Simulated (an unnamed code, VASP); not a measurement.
# Cu2O (Cuprite): VASP beside the unnamed code

Wanted: the spread between two codes on one cell, functional and k mesh.

Program: the unnamed code. Level of theory: plane waves, with VASP 6.6.1 beside it; band structure at LDA and single point at HSE06. Results are calculated unless marked as measured.

The database entry behind the starting cell differs from later determinations by our own check (0.1 to 0.3 % short, probably kX units), so it need not match the best structure at ambient conditions.

## 1. Starting point

The structure is cubic, space group Pn-3m (No. 224). Conventional cell: a = 4.260 Å, b = 4.260 Å, c = 4.260 Å, α = 90.00°, β = 90.00°, γ = 90.00°. Nearest to Cu lie 2 O at 1.84 Å. Nearest to O lie 4 Cu at 1.84 Å. Farther neighbours and most contacts between anions are not listed.

## 2. The unnamed code: band structure, LDA

The unnamed code runs on its default PAW (the set named soft_2) files.

The same path points are solved in both programs, so levels can be compared one by one.

Input file input.yaml:

```yaml
crystal:
  lattice:
    - [4.26, 0.0, 0.0]
    - [0.0, 4.26, 0.0]
    - [0.0, 0.0, 4.26]
  atoms:
    - { symbol: Cu, position: [0.25, 0.25, 0.25] }
    - { symbol: Cu, position: [0.25, 0.75, 0.75] }
    - { symbol: Cu, position: [0.75, 0.75, 0.25] }
    - { symbol: Cu, position: [0.75, 0.25, 0.75] }
    - { symbol: O, position: [0.0, 0.0, 0.0] }
    - { symbol: O, position: [0.5, 0.5, 0.5] }
hamiltonian:
  xc: lda
  pseudopotentials: { kind: paw }
kpoints:
  mp_grid: { grid: [4, 4, 4] }
  band_path:
    path:
      - [0.0, 0.0, 0.0]
      - [0.0, 0.09091, 0.0]
      - [0.0, 0.18182, 0.0]
      - [0.0, 0.31818, 0.0]
      - [0.0, 0.40909, 0.0]
      - [0.0, 0.5, 0.0]
      - [0.09091, 0.5, 0.0]
      - [0.22727, 0.5, 0.0]
      - [0.31818, 0.5, 0.0]
      - [0.45455, 0.5, 0.0]
      - [0.5, 0.5, 0.0]
      - [0.40909, 0.40909, 0.0]
      - [0.27273, 0.27273, 0.0]
      - [0.18182, 0.18182, 0.0]
      - [0.04545, 0.04545, 0.0]
      - [0.0, 0.0, 0.0]
      - [0.13636, 0.13636, 0.13636]
      - [0.22727, 0.22727, 0.22727]
      - [0.36364, 0.36364, 0.36364]
      - [0.45455, 0.45455, 0.45455]
      - [0.5, 0.5, 0.5]
      - [0.36364, 0.5, 0.36364]
      - [0.27273, 0.5, 0.27273]
      - [0.13636, 0.5, 0.13636]
      - [0.04545, 0.5, 0.04545]
      - [0.5, 0.5, 0.04545]
      - [0.5, 0.5, 0.13636]
      - [0.5, 0.5, 0.27273]
      - [0.5, 0.5, 0.36364]
      - [0.5, 0.5, 0.5]
    npoints: 1
scf:
  occupations: { method: gaussian, width: 0.01 }
  n_extra_bands: 9
output:
  forces: true
  stress: true
  eigenvalues: true
  write_density: true
  write_potential: true
  elf: true
  volumetric_format: npy
```

Started as:

```sh
> dft run input.yaml --threads 4 --pin off --max-ram 9216MiB --backend cpu --events-out ev --progress --plain --runs-dir out
```

Numbers of over 12 decimals in the logs are rounded to 6 here.

Output:

```text
scf.n_extra_bands = 9 over 44 filled bands (N_el = 88.0): the run solves 53 bands
Engine: dft, aarch64-unknown-linux-gnu
Pseudopotentials: kind: paw
Pseudopotential: Cu, paw, valence charge 19, recommended cutoff 420 eV (normal), Cu.paw
Pseudopotential: O, paw, valence charge 6, recommended cutoff 420 eV (normal), O.paw
Functional definition: SPW92
  exchange = slater_x
  correlation = pw_c
Crystal: 6 atoms, lattice volume = 77.309 Å³
Basis set: ecut = 420 eV, 1503 PW (Γ)
Bands: 53, of which v1, the nominal top of the filled ones, is band 44 counted from 1 (43 counted from 0)
Symmetry: 48 space group operations
Space group: Pn-3m (ITA 224), of the structure as read, at distance tolerance 4.3e-5 Å
k-points: 10 of 64
Non-local potential: Cu, projectors of the file, l = 0: 3, l = 1: 2, l = 2: 3, l = 3: 1
Non-local potential: O, projectors of the file, l = 0: 2, l = 1: 2, l = 2: 1
PAW form: soft (Blöchl's): semilocal exchange-correlation on the pseudo side does not see the compensation charge
PAW frozen core: Cu, regenerated for the run's functional, and the local potential with it (the file was generated under x = pbe(κ = 0.804, μ = 0.219515), c = pbe(β = 0.066725))
PAW frozen core: O, regenerated for the run's functional, and the local potential with it (the file was generated under x = pbe(κ = 0.804, μ = 0.219515), c = pbe(β = 0.066725))
PAW one-centre angular grid: Cu, 590 points (default); XC on 64 Gauss nodes
PAW one-centre angular grid: O, 110 points (default); XC on 64 Gauss nodes
Initial density: superposition of atomic densities (neutral atoms: chi_scale 0, normalization atom), corrected by the library's trained network
Initial wavefunctions: pseudopotential atomic-orbital guess
Functional: x = slater, c = lda
SCF iter   1: F=—  HF=-27330.521733 eV  |F-HF|=—  |Δ(HF+E_count)|=         —  Δρ=2.31e-2  dr2=2.48e-1  ethr=1.77e-3  ⟨swp⟩=6.2  Hψ=1877  notcnv=0
preconditioner: auto → Resta (q_TF=auto, 2.788 Å⁻¹)  ε∞=11.2  [insulator: Δε(μ)=0.528 eV  Ē_g=9.877 eV  σ=0.010 eV  W_gap=1.00  n_scr=26 (ndim 8)  ℏωp=31.6 eV  f_vac=0.023  D(μ)=0.00/eV (n_scr^D=0)  ε∞_Penn≈11.2]
SCF iter   2: F=—  HF=-27330.482959 eV  |F-HF|=—  |Δ(HF+E_count)|=   3.88e-2  Δρ=1.11e-2  dr2=5.60e-2  ethr=2.81e-4  ⟨swp⟩=2.0  Hψ=930  notcnv=0  defer=30
SCF iter   3: F=—  HF=-27330.462558 eV  |F-HF|=—  |Δ(HF+E_count)|=   2.04e-2  Δρ=5.08e-3  dr2=9.53e-3  ethr=6.37e-5  ⟨swp⟩=2.2  Hψ=921  notcnv=0  defer=30
SCF iter   4: F=—  HF=-27330.460771 eV  |F-HF|=—  |Δ(HF+E_count)|=   1.79e-3  Δρ=1.81e-3  dr2=1.21e-3  ethr=1.08e-5  ⟨swp⟩=2.2  Hψ=753  notcnv=0  defer=30
SCF iter   5: F=—  HF=-27330.460416 eV  |F-HF|=—  |Δ(HF+E_count)|=   3.56e-4  Δρ=2.91e-4  dr2=4.84e-5  ethr=1.38e-6  ⟨swp⟩=2.3  Hψ=683  notcnv=0  defer=30
SCF iter   6: F=—  HF=-27330.460432 eV  |F-HF|=—  |Δ(HF+E_count)|=   1.63e-5  Δρ=4.90e-5  dr2=1.34e-6  ethr=5.50e-8  ⟨swp⟩=2.0  Hψ=749  notcnv=0  defer=30
SCF iter   7: F=—  HF=-27330.460432 eV  |F-HF|=—  |Δ(HF+E_count)|=   1.65e-7  Δρ=2.53e-5  dr2=2.81e-7  ethr=1.53e-9  ⟨swp⟩=2.0  Hψ=903  notcnv=0  defer=30
SCF iter   8: F=-27330.460432 eV  HF=-27330.460432 eV  |F-HF|=2.96e-9  |Δ(HF+E_count)|=   6.61e-8  Δρ=3.84e-6  dr2=1.05e-8  ethr=1.14e-10  ⟨swp⟩=11.3  Hψ=3301  notcnv=0
SCF 1 converged in 8 iterations: F = -27330.460432 eV  dr2 = 1.05e-8
  greatest PAW one-centre occupation: 1.000 electrons in one spin orbital (limit 2), on the Cu atom at site 3 (counted from 0), in its partial waves of l = 0
NSCF: frozen V_eff on 30 k-points
SCF converged after 8 iterations
Free energy (F): -27330.460432 eV
Harris-Foulkes:  -27330.460432 eV  (|F-HF|=2.96e-9)
Internal energy: -27330.460432 eV  (E = F + TS)
E sigma→0 (E₀):  -27330.460432 eV
Fermi energy:    10.810093 eV
--- Per-component energies (eV) ---
  E_band       = -1853.290259
  E_kinetic    = 1543.508713
  E_local      = -19745.503904  (includes V_loc(G=0)·N_el)
  E_nonlocal   = 1695.373634
  E_hartree    = 8597.342300
  E_xc         = -493.469380
  E_vxc        = -638.327274  (∫ρ·V_xc dr)
  E_paw        = -6679.450986  (= ΣΔE_a)
  E_vpaw       = -1903.034991  (= ΣTr[D̂ρ^β])
  E_aug_tail   = 0.005858  (compensation charges beyond the density's cutoff)
  E_ewald      = -12250.259150
  E_core_change = 1.992483  (= ΣΔE_core)
  E_smearing   = -0.000000  (= −TS)
  E_closure    = 0.000000  (closes the sum)
  Σ components = -27330.460432   (vs F -27330.460432, Δ=0.00e0)
--- Forces (eV/Å), atoms counted from 1 ---
  atom   1  Cu     0.00000000    -0.00000000    -0.00000000
  atom   2  Cu     0.00000000    -0.00000000     0.00000000
  atom   3  Cu     0.00000000    -0.00000000     0.00000000
  atom   4  Cu     0.00000000    -0.00000000     0.00000000
  atom   5  O      0.00000000     0.00000000     0.00000000
  atom   6  O      0.00000000     0.00000000     0.00000000
  max |Σ_I F_I| component: 7.52e-18 eV/Å
--- Stress (GPa, compression-positive) ---
       -8.263768       0.000000       0.000000
        0.000000      -8.263768       0.000000
        0.000000       0.000000      -8.263768
  P = ⅓ Tr σ = -8.2638 GPa (-82.638 kbar)
--- Band table (eV; the first three rows and the last of 10) ---
  k-point 0: bands = [... 40 lower, 8.9894, 10.5412, 10.5412, 10.5412, 11.0787, 11.7399, 11.7399, 18.3858, ... 5 higher]
  k-point 1: bands = [... 40 lower, 8.9992, 9.1719, 10.3877, 10.3877, 11.6062, 12.6618, 13.1196, 17.4903, ... 5 higher]
  k-point 2: bands = [... 40 lower, 9.3586, 9.3586, 10.1325, 10.1325, 12.7987, 12.7987, 14.7433, 14.7433, ... 5 higher]
  k-point 9: bands = [... 40 lower, 9.5258, 9.9741, 9.9741, 9.9741, 12.9559, 12.9559, 12.9559, 15.3829, ... 5 higher]
```

Wall time 1.4 s (4 threads of Arm Neoverse V2, shared host); peak memory 0.53 GiB; 5 s of CPU time.

## 3. VASP: band structure, LDA

The same cell, functional (in two slightly different forms), mesh and smearing now go to VASP, with its own data sets and cutoff.

Lines of VASP's logs that name or quote its potential files are left out.

Input file INCAR:

```
SYSTEM = Cu2O
PREC = Accurate
ENCUT = 440
EDIFF = 1E-08
NELM = 100
ISMEAR = 0
SIGMA = 0.01
LREAL = .FALSE.
ALGO = Normal
GGA = CA
NBANDS = 34
LORBIT = 11
LWAVE = .TRUE.
LCHARG = .FALSE.
KPAR = 8
```

Input file POSCAR:

```
Cu2O
1.0
    4.2600000000      0.0000000000      0.0000000000
    0.0000000000      4.2600000000      0.0000000000
    0.0000000000      0.0000000000      4.2600000000
Cu O
4 2
Direct
    0.2500000000      0.2500000000      0.2500000000
    0.2500000000      0.7500000000      0.7500000000
    0.7500000000      0.7500000000      0.2500000000
    0.7500000000      0.2500000000      0.7500000000
    0.0000000000      0.0000000000      0.0000000000
    0.5000000000      0.5000000000      0.5000000000
```

Input file KPOINTS:

```
Automatic mesh
0
Gamma
4 4 4
0 0 0
```

Input file KPOINTS_OPT:

```
Line mode
12
Line-mode
Reciprocal
  0.00000000   0.00000000   0.00000000 GAMMA
  0.00000000   0.50000000   0.00000000 X

  0.00000000   0.50000000   0.00000000 X
  0.50000000   0.50000000   0.00000000 M

  0.50000000   0.50000000   0.00000000 M
  0.00000000   0.00000000   0.00000000 GAMMA

  0.00000000   0.00000000   0.00000000 GAMMA
  0.50000000   0.50000000   0.50000000 R

  0.50000000   0.50000000   0.50000000 R
  0.00000000   0.50000000   0.00000000 X

  0.50000000   0.50000000   0.00000000 M
  0.50000000   0.50000000   0.50000000 R
```

PAW data sets: Cu_GW and O_GW (LDA family, release 64).

Started as:

```sh
> mpirun -np 8 vasp_std
```

Output:

```text
[banner, memory and clock lines left out]
running    8 mpi-ranks, on    1 nodes
 distrk:  each k-point on    1 cores,    8 groups
 distr:  one band on    1 cores,    1 groups

 POSCAR found type information on POSCAR CuO
 POSCAR found :  2 types and       6 ions
|                                                                             |
|           W    W    AA    RRRRR   N    N  II  N    N   GGGG   !!!           |
|           W    W   A  A   R    R  NN   N  II  NN   N  G    G  !!!           |
|           W    W  A    A  R    R  N N  N  II  N N  N  G       !!!           |
|           W WW W  AAAAAA  RRRRR   N  N N  II  N  N N  G  GGG   !            |
|           WW  WW  A    A  R   R   N   NN  II  N   NN  G    G                |
|           W    W  A    A  R    R  N    N  II  N    N   GGGG   !!!           |
|                                                                             |
|     For optimal performance we recommend to set                             |
|       NCORE = 2 up to number-of-cores-per-socket                            |
|     NCORE specifies how many cores store one orbital (NPAR=cpu/NCORE).      |
|     This setting can greatly improve the performance of VASP for DFT.       |
|     The default, NCORE=1 might be grossly inefficient on modern             |
|     multi-core architectures or massively parallel machines. Do your        |
|     Unfortunately you need to use the default for GW and RPA                |
|     calculations (for HF NCORE is supported but not extensively tested      |
|     yet).                                                                   |
|                                                                             |

 LDA part: xc-table for (Slater(with rela. corr.)+CA(PZ))
 , standard interpolation
 POSCAR, INCAR and KPOINTS ok, starting setup
 FFT: planning ... GRIDC
 FFT: planning ... GRID_SOFT
 FFT: planning ... GRID
 WAVECAR not read
 entering main loop
       N       E                     dE             d eps       ncg     rms          rms(c)
DAV:   1     0.574014978009E+03    0.57401E+03   -0.26713E+04   688   0.164E+03
DAV:   2     0.198639873834E+02   -0.55415E+03   -0.53128E+03   786   0.551E+02
DAV:   3    -0.359238214052E+02   -0.55788E+02   -0.54142E+02   916   0.191E+02
DAV:   4    -0.385676840533E+02   -0.26439E+01   -0.26154E+01  1006   0.455E+01
DAV:   5    -0.386502665404E+02   -0.82582E-01   -0.82289E-01   922   0.783E+00    0.217E+01
DAV:   6    -0.364558353097E+02    0.21944E+01   -0.67737E+01   908   0.119E+02    0.389E+01
DAV:   7    -0.328811236024E+02    0.35747E+01   -0.11338E+01   848   0.655E+01    0.120E+01
DAV:   8    -0.326849986756E+02    0.19612E+00   -0.32546E+00  1014   0.210E+01    0.427E+00
DAV:   9    -0.326320866725E+02    0.52912E-01   -0.17866E-01   980   0.511E+00    0.516E-01
DAV:  10    -0.326297353312E+02    0.23513E-02   -0.21917E-02   912   0.150E+00    0.198E-01
DAV:  11    -0.326293565034E+02    0.37883E-03   -0.42235E-03  1048   0.753E-01    0.109E-01
DAV:  12    -0.326292025597E+02    0.15394E-03   -0.40085E-04   936   0.288E-01    0.234E-02
DAV:  13    -0.326291999553E+02    0.26044E-05   -0.99923E-05  1062   0.772E-02    0.784E-03
DAV:  14    -0.326292000236E+02   -0.68381E-07   -0.45706E-06   790   0.223E-02    0.550E-03
DAV:  15    -0.326292001292E+02   -0.10553E-06   -0.42646E-07  1116   0.684E-03    0.474E-03
DAV:  16    -0.326291997411E+02    0.38809E-06   -0.12204E-06  1116   0.142E-02    0.866E-04
DAV:  17    -0.326291997470E+02   -0.58826E-08   -0.75749E-08   730   0.233E-03
   1 F= -.32629200E+02 E0= -.32629200E+02  d E =-.189358E-70
 Start KPOINTS_OPT (optional k-point list driver)
k-point batch [1-10\72]
       N       E                     dE             ncg
DAV:   1     0.530683800175E+04    0.10259E+04      680
DAV:   2    -0.909827216334E+02   -0.53978E+04      780
DAV:   3    -0.578295792851E+03   -0.48731E+03      896
DAV:   4    -0.606814669505E+03   -0.28519E+02      968
DAV:   5    -0.607698870641E+03   -0.88420E+00      992
DAV:   6    -0.607720614457E+03   -0.21744E-01     1006
DAV:   7    -0.607721083659E+03   -0.46920E-03      936
DAV:   8    -0.607721098925E+03   -0.15266E-04     1002
DAV:   9    -0.607721099256E+03   -0.33093E-06      912
DAV:  10    -0.607721099267E+03   -0.11240E-07      720
DAV:  11    -0.607721099270E+03   -0.26414E-08      600
[...]
k-point batch [71-72\72]
       N       E                     dE             ncg
DAV:   1     0.147501063799E+05   -0.26815E+04      136
DAV:   2     0.136745839737E+05   -0.10755E+04      158
DAV:   3     0.135987344794E+05   -0.75849E+02      172
DAV:   4     0.135938932203E+05   -0.48413E+01      224
DAV:   5     0.135937908349E+05   -0.10239E+00      166
DAV:   6     0.135937869446E+05   -0.38903E-02      208
DAV:   7     0.135937868858E+05   -0.58812E-04      156
DAV:   8     0.135937868822E+05   -0.36491E-05      224
DAV:   9     0.135937868821E+05   -0.58040E-07      154
DAV:  10     0.135937868821E+05   -0.31050E-08      136
 writing wavefunctions
```

Parts of OUTCAR (step 3):

```text
ion  position               nearest neighbor table
   1  0.250  0.250  0.250-   5 1.84   6 1.84
   2  0.250  0.750  0.750-   5 1.84   6 1.84
   3  0.750  0.750  0.250-   5 1.84   6 1.84
   4  0.750  0.250  0.750-   5 1.84   6 1.84
   5  0.000  0.000  0.000-   1 1.84   2 1.84   3 1.84   4 1.84
   6  0.500  0.500  0.500-   1 1.84   2 1.84   3 1.84   4 1.84

  LATTYP: Found a simple cubic cell.
 ALAT       =     4.2600000000

 Subroutine GETGRP returns: Found 48 space group operations
 (whereof 24 operations were pure point group operations)

The static configuration has the point symmetry T_d .
 The point group associated with its full space group is O_h .

 Found     10 irreducible k-points:

   k-points           NKPTS =     10   k-points in BZ     NKDIM =     10   number of bands    NBANDS=     34

   dimension x,y,z NGX =    30 NGY =   30 NGZ =   30
   dimension x,y,z NGXF=    60 NGYF=   60 NGZF=   60

   ENCUT  =  440.0 eV  32.34 Ry    5.69 a.u.   7.29  7.29  7.29*2*pi/ulx,y,z

   NELECT =      56.0000    total number of electrons

 k-points in reciprocal lattice and weights: Automatic mesh
   0.00000000  0.00000000  0.00000000       0.016
   0.25000000  0.00000000  0.00000000       0.094
   0.50000000  0.00000000  0.00000000       0.047
   0.25000000  0.25000000  0.00000000       0.188
   0.50000000  0.25000000  0.00000000       0.188
   0.50000000  0.50000000  0.00000000       0.047
   0.25000000  0.25000000  0.25000000       0.125
   0.50000000  0.25000000  0.25000000       0.188
   0.50000000  0.50000000  0.25000000       0.094
   0.50000000  0.50000000  0.50000000       0.016

 average (electrostatic) potential at core
       1 -56.4649       2 -56.4649       3 -56.4649       4 -56.4649       5 -74.5646
       6 -74.5646

 E-fermi :   3.1787

 k-point     1 :       0.0000    0.0000    0.0000
  band No.  band energies     occupation
    ...
     24       1.4907      2.00000
     25       1.4907      2.00000
     26       3.0544      2.00000
     27       3.0544      2.00000
     28       3.0544      2.00000
     29       3.5965      0.00000
     30       4.2718      0.00000
     31       4.2718      0.00000
     32      10.9319      0.00000
     33      10.9319      0.00000
    ...

 k-point     2 :       0.2500    0.0000    0.0000
  band No.  band energies     occupation
    ...
     24       1.5068      2.00000
     25       1.5068      2.00000
     26       1.6900      2.00000
     27       2.9013      2.00000
     28       2.9013      2.00000
     29       4.1270      0.00000
     30       5.1901      0.00000
     31       5.6453      0.00000
     32      10.0182      0.00000
     33      10.3938      0.00000
    ...

 k-point     3 :       0.5000    0.0000    0.0000
  band No.  band energies     occupation
    ...
     24       1.3737      2.00000
     25       1.8707      2.00000
     26       1.8707      2.00000
     27       2.6457      2.00000
     28       2.6457      2.00000
     29       5.3248      0.00000
     30       5.3248      0.00000
     31       7.2700      0.00000
     32       7.2700      0.00000
     33      10.3855      0.00000
    ...

  Total       -4.9658520     -4.9658520     -4.9658520      0.0000000      0.0000000     -0.0000000
  in kB     -102.9142612   -102.9142612   -102.9142612      0.0000000      0.0000000     -0.0000000
  external PRESSURE =    -102.9142612 kB  Pullay stress =       0.0000000 kB

  energy-cutoff  :      440.00
  volume of cell :       77.31
      direct lattice vectors                 reciprocal lattice vectors
     4.260000000  0.000000000  0.000000000     0.234741784  0.000000000  0.000000000
     0.000000000  4.260000000  0.000000000     0.000000000  0.234741784  0.000000000
     0.000000000  0.000000000  4.260000000     0.000000000  0.000000000  0.234741784

 POSITION                                       TOTAL-FORCE (eV/Angst)
 -----------------------------------------------------------------------------------
      1.06500      1.06500      1.06500         0.000000      0.000000      0.000000
      1.06500      3.19500      3.19500        -0.000000      0.000000     -0.000000
      3.19500      3.19500      1.06500         0.000000     -0.000000      0.000000
      3.19500      1.06500      3.19500         0.000000      0.000000      0.000000
      0.00000      0.00000      0.00000         0.000000     -0.000000      0.000000
      2.13000      2.13000      2.13000         0.000000     -0.000000      0.000000
 -----------------------------------------------------------------------------------
    total drift:                                0.000000      0.000000      0.000000

  FREE ENERGIE OF THE ION-ELECTRON SYSTEM (eV)
  ---------------------------------------------------
  free  energy   TOTEN  =       -32.6291997470 eV

  energy  without entropy=      -32.6291997470  energy(sigma->0) =      -32.62919975

 total charge
# of ion       s       p       d       f       tot
--------------------------------------------------
    1        0.425   0.325   9.145   0.018   9.913
    2        0.425   0.325   9.145   0.018   9.913
    3        0.425   0.325   9.145   0.018   9.913
    4        0.425   0.325   9.145   0.018   9.913
    5        1.512   3.428   0.000   0.000   4.940
    6        1.512   3.428   0.000   0.000   4.940
--------------------------------------------------
tot          4.724   8.155  36.581   0.071  49.532

[... 3 further parts left out ...]
```

This run has no spin polarisation, although Cu can carry a moment.

## 4. Comparison

Known differences besides the PAW data sets themselves: the two LDA forms differ slightly; the data sets hold 88 valence electrons in the unnamed code (default PAW (the set named soft_2) files) and 56 in VASP; the cutoff is 420 eV in the unnamed code and 440 eV in VASP; the unnamed code makes its cores anew for this functional, VASP keeps those of its LDA data sets. Total energies have different zeros and are not compared.

Both answers:

| quantity | unnamed code | VASP | difference |
| --- | --- | --- | --- |
| gap over the path points (eV) | 0.537 | 0.542 | -0.005 |

Levels at points of the path, from each program's valence-band top (eV; 4 filled, then empty):

| k (reciprocal lattice) | unnamed code | VASP |
| --- | --- | --- |
| 0.000 0.000 0.000 | -1.55 0.00 0.00 0.00 0.54 1.20 1.20 | -1.56 0.00 0.00 0.00 0.54 1.22 1.22 |
| 0.000 0.091 0.000 | -1.56 -0.37 -0.02 -0.02 0.61 1.34 1.59 | -1.57 -0.37 -0.02 -0.02 0.62 1.35 1.61 |
| 0.000 0.182 0.000 | -1.58 -0.97 -0.08 -0.08 0.82 1.72 2.22 | -1.59 -0.96 -0.08 -0.08 0.83 1.73 2.23 |
| 0.000 0.318 0.000 | -1.43 -1.43 -0.24 -0.24 1.36 2.60 2.73 | -1.43 -1.43 -0.24 -0.24 1.37 2.62 2.75 |
| 0.000 0.409 0.000 | -1.26 -1.26 -0.35 -0.35 1.81 2.62 3.35 | -1.26 -1.26 -0.35 -0.35 1.82 2.63 3.37 |
| 0.000 0.500 0.000 | -1.18 -1.18 -0.41 -0.41 2.26 2.26 4.20 | -1.18 -1.18 -0.41 -0.41 2.27 2.27 4.22 |
| 0.091 0.500 0.000 | -1.19 -1.19 -0.43 -0.43 2.27 2.27 4.13 | -1.20 -1.20 -0.43 -0.43 2.29 2.29 4.15 |
| 0.227 0.500 0.000 | -1.23 -1.23 -0.53 -0.53 2.25 2.25 3.91 | -1.23 -1.23 -0.53 -0.53 2.27 2.27 3.92 |
| 0.318 0.500 0.000 | -1.24 -1.24 -0.60 -0.60 2.12 2.12 3.83 | -1.24 -1.24 -0.60 -0.60 2.13 2.13 3.85 |
| 0.455 0.500 0.000 | -1.20 -1.20 -0.66 -0.66 1.91 1.91 3.83 | -1.20 -1.20 -0.66 -0.66 1.92 1.92 3.84 |

Among the levels compared (up to four filled and three empty ones at each point), filled levels agree within 12 meV and empty ones within 22 meV.

(Continued in part 2 of 2.)

[Lines on the potential files, build, host, timing and source positions are cut from VASP's logs without a mark.]

[Logs are printed without paths, hosts, clocks, repeated set-up lines and the standing remarks that a program may print on its own settings, such as how far it seeks lower states.]

[Hosts, paths, dates, database ids (printed as entryN), source tags and the programs' standing remarks are cut or masked in the printed files.]
